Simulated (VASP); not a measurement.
# HgTe (Coloradoite) (F-43m) in VASP: single point with LDA

Aim: the single point of HgTe (Coloradoite) with LDA.

Program: VASP 6.6.1. These are calculated values, not measurements. Logs are shortened: lines on timing, memory, paths and dates and some standing lists are left out, and cuts for length are marked.

### Step 1. Starting point

The structure is cubic, space group F-43m (No. 216). Conventional cell: a = 6.429 Å, b = 6.429 Å, c = 6.429 Å, α = 90.00°, β = 90.00°, γ = 90.00°. Around Hg (site symmetry -43m) lie 4 Te at 2.78 Å. Te (site symmetry -43m) is surrounded by 4 Hg at 2.78 Å.

### Step 2. Single point, LDA

INCAR

```
SYSTEM = HgTe
PREC = Accurate
ENCUT = 520
EDIFF = 1E-6
ISMEAR = -1
SIGMA = 0.05
LREAL = .False.
LASPH = .True.
NELM = 60
ALGO = Normal
ISIF = 2
LWAVE = .False.
LCHARG = .True.
GGA = CA
LELF = .True.
LVHAR = .True.
NBANDS = 16
```

KPOINTS

```
Automatic mesh
0
Gamma
  8 8 8
  0 0 0
```

POSCAR

```
HgTe
1.0
    0.0000000000      3.2145000000      3.2145000000
    3.2145000000      0.0000000000      3.2145000000
    3.2145000000      3.2145000000      0.0000000000
Hg Te
1 1
Direct
    0.0000000000      0.0000000000      0.0000000000
    0.7500000000      0.7500000000      0.7500000000
```

Potentials or basis: VASP PAW LDA potentials, release 64 (Hg, Te).

Launch:

```console
cat potpaw_LDA.64/Hg/POTCAR potpaw_LDA.64/Te/POTCAR > POTCAR
mpirun -np 1 vasp_std > vasp.out
```

OUTCAR:

```text
SYSTEM = HgTe
   PREC = Accurate
   ENCUT = 520
   EDIFF = 1E-6
   ISMEAR = -1
   LREAL = .False.
   LASPH = .True.
   NELM = 60
   ISIF = 2
   GGA = CA

 ion  position               nearest neighbor table
   1  0.000  0.000  0.000-   2 2.78   2 2.78   2 2.78   2 2.78
   2  0.750  0.750  0.750-   1 2.78   1 2.78   1 2.78   1 2.78

  LATTYP: Found a face centered cubic cell.
 ALAT       =     6.4290000000

  Lattice vectors:

 A1 = (   0.0000000000,   3.2145000000,   3.2145000000)
 A2 = (   3.2145000000,   0.0000000000,   3.2145000000)
 A3 = (   3.2145000000,   3.2145000000,   0.0000000000)

Analysis of symmetry for initial positions (statically):
=====================================================================
 Subroutine PRICEL returns:
 Original cell was already a primitive cell.

 Routine SETGRP: Setting up the symmetry group for a
 face centered cubic supercell.

 Subroutine GETGRP returns: Found 24 space group operations
 (whereof 24 operations were pure point group operations)
 out of a pool of 48 trial point group operations.

The static configuration has the point symmetry T_d .

Analysis of symmetry for dynamics (positions and initial velocities):
=====================================================================
 Subroutine PRICEL returns:
 Original cell was already a primitive cell.

 Routine SETGRP: Setting up the symmetry group for a
 face centered cubic supercell.

 Subroutine GETGRP returns: Found 24 space group operations
 (whereof 24 operations were pure point group operations)
 out of a pool of 48 trial point group operations.

The dynamic configuration has the point symmetry T_d .

 Subroutine INISYM returns: Found 24 space group operations
 (whereof 24 operations are pure point group operations),
 and found     1 'primitive' translations

----------------------------------------------------------------------------------------

                                     Primitive cell

  volume of cell :      66.4309

  direct lattice vectors                    reciprocal lattice vectors
     0.000000000  3.214500000  3.214500000    -0.155545186  0.155545186  0.155545186
     3.214500000  0.000000000  3.214500000     0.155545186 -0.155545186  0.155545186
     3.214500000  3.214500000  0.000000000     0.155545186  0.155545186 -0.155545186

  length of vectors
[... 74 lines left out ...]
   ISTART =      0    job   : 0-new  1-cont  2-samecut
   ICHARG =      2    charge: 1-file 2-atom 10-const
   ISPIN  =      1    spin polarized calculation?
   LNONCOLLINEAR =      F non collinear calculations
   LSORBIT =      F    spin-orbit coupling
   LASPH  =      T    aspherical Exc in radial PAW
   ENCUT  =  520.0 eV  38.22 Ry    6.18 a.u.   8.45  8.45  8.45*2*pi/ulx,y,z
   NELM   =     60;   NELMIN=  2; NELMDL= -5     # of ELM steps
   EDIFF  = 0.1E-05   stopping-criterion for ELM
   LREAL  =      F    real-space projection
   EDIFFG = 0.1E-04   stopping-criterion for IOM
   NSW    =      0    number of steps for IOM
   IBRION =     -1    ionic relax: 0-MD 1-quasi-New 2-CG
   NFREE  =      0    steps in history (QN), initial steepest desc. (CG)
   ISIF   =      2    stress and relaxation
   ISYM   =      2    0-nonsym 1-usesym 2-fastsym
   POTIM  = 0.5000    time-step for ionic-motion
   TEBEG  =    0.0;   TEEND  =   0.0 temperature during run
   PSTRESS=    0.0 pullay stress
   NELECT =      18.0000    total number of electrons
   NUPDOWN=      -1.0000    fix difference up-down
   EMIN   =  10.00;   EMAX   =-10.00  energy-range for DOS
   EFERMI =   0.00;   METHOD = LEGACY
   ISMEAR =    -1;   SIGMA  =   0.05  broadening in eV -4-tet -1-fermi 0-gaus
   EFERMI_NEDOS =   21; number of points for ismear=-14 and -15
   IALGO  =     38    algorithm
   IMIX   =      4    mixing-type and parameters
     AMIX     =   0.40;   BMIX     =  1.00
     AMIX_MAG =   1.60;   BMIX_MAG =  1.00
  volume/ion in A,a.u.               =      33.22       224.15
  Fermi-wavevector in a.u.,A,eV,Ry     =   1.059357  2.001894 15.268958  1.122237
  Thomas-Fermi vector in A             =   2.194699
   LORBIT       =      0    0 simple, 1 ext, 2 COOP (PROOUT), +10 PAW based schemes
   GGA     = CA    functional components
   LHFCALC =     F    Hartree Fock is set to
   AEXX    =    0.0000 exact exchange contribution
   IVDW    =     0    specifies the selected vdW correction
   LEPSILON=     F    determine dielectric tensor
   LRPA    =     F    only Hartree local field effects (RPA)
 non-spin polarized calculation
  energy-cutoff  :      520.00
  volume of cell :       66.43
 maximum number of plane-waves:      1812
 NGX is ok and might be reduce to    36
   NGX = 17   NGY = 17   NGZ = 17

 number of electron      18.0000000 magnetization

 Free energy of the ion-electron system (eV)
  ---------------------------------------------------
  ext. energy  EPLUGINS =         0.00000000
  ---------------------------------------------------
  free energy    TOTEN  =        -5.03543045 eV

  energy without entropy =       -5.03488212  energy(sigma->0) =       -5.03515628

 E-fermi :   3.1288     XC(G=0):  -9.1710

 val. band max:        3.0801562811   @ k =   0.0000   0.0000   0.0000
 cond. band min:       3.6791526734   @ k =   0.5000   0.0000   0.0000
 fundamental gap:      0.5989963923
 Fermi energy:         3.1287801803

 k-point     1 :       0.0000    0.0000    0.0000
  band No.  band energies     occupation
      1      -9.0796      2.00000
      2      -4.3926      2.00000
      3      -4.3926      2.00000
      4      -4.3926      2.00000
      5      -3.8397      2.00000
      6      -3.8397      2.00000
[... 433 lines left out ...]
      3      -4.1885      2.00000
      4      -3.8815      2.00000
      5      -3.8352      2.00000
      6      -3.4481      2.00000
[... 8 lines left out ...]
     15      12.7972      0.00000
     16      13.3479      0.00000

 [... further k-points ...]
[... 5 lines left out ...]
  --------------------------------------------------------------------------------------
  -------------------------------------------------------------------------------------
  Total        0.1707225      0.1707225      0.1707225      0.0000000      0.0000000      0.0000000
  in kB        4.1174752      4.1174752      4.1174752      0.0000000      0.0000000      0.0000000
  external PRESSURE =       4.1174752 kB  Pullay stress =       0.0000000 kB

 VOLUME and BASIS-vectors are now :
 -----------------------------------------------------------------------------
  energy-cutoff  :      520.00
  volume of cell :       66.43
      direct lattice vectors                 reciprocal lattice vectors
     0.000000000  3.214500000  3.214500000    -0.155545186  0.155545186  0.155545186
     3.214500000  0.000000000  3.214500000     0.155545186 -0.155545186  0.155545186
     3.214500000  3.214500000  0.000000000     0.155545186  0.155545186 -0.155545186

 POSITION                                       TOTAL-FORCE (eV/Angst)
 -----------------------------------------------------------------------------------
      0.00000      0.00000      0.00000        -0.000000      0.000000      0.000000
      4.82175      4.82175      4.82175         0.000000     -0.000000     -0.000000
 -----------------------------------------------------------------------------------
    total drift:                               -0.000000     -0.000000      0.000000

  FREE ENERGIE OF THE ION-ELECTRON SYSTEM (eV)
  ---------------------------------------------------
  free  energy   TOTEN  =        -5.0354304502 eV

  energy  without entropy=       -5.0348821188  energy(sigma->0) =       -5.03515628
```

stdout:

```text
POSCAR found type information on POSCAR HgTe
 POSCAR found :  2 types and       2 ions
 scaLAPACK will be used
 LDA part: xc-table for (Slater(with rela. corr.)+CA(PZ))
 , standard interpolation
 POSCAR, INCAR and KPOINTS ok, starting setup
 FFT: planning ... GRIDC
 FFT: planning ... GRID_SOFT
 FFT: planning ... GRID
 WAVECAR not read
 entering main loop
```

Run time: 47 s. Hardware: 1 thread of AMD EPYC 7R43 (Zen 3), shared host; peak memory 0.15 GiB.

What came out:

| Quantity | Value |
| --- | --- |
| Free energy | -5.0354 eV |
| Pressure | 0.4 GPa |
| Band gap on the k mesh | none (metal or under the smearing width) |
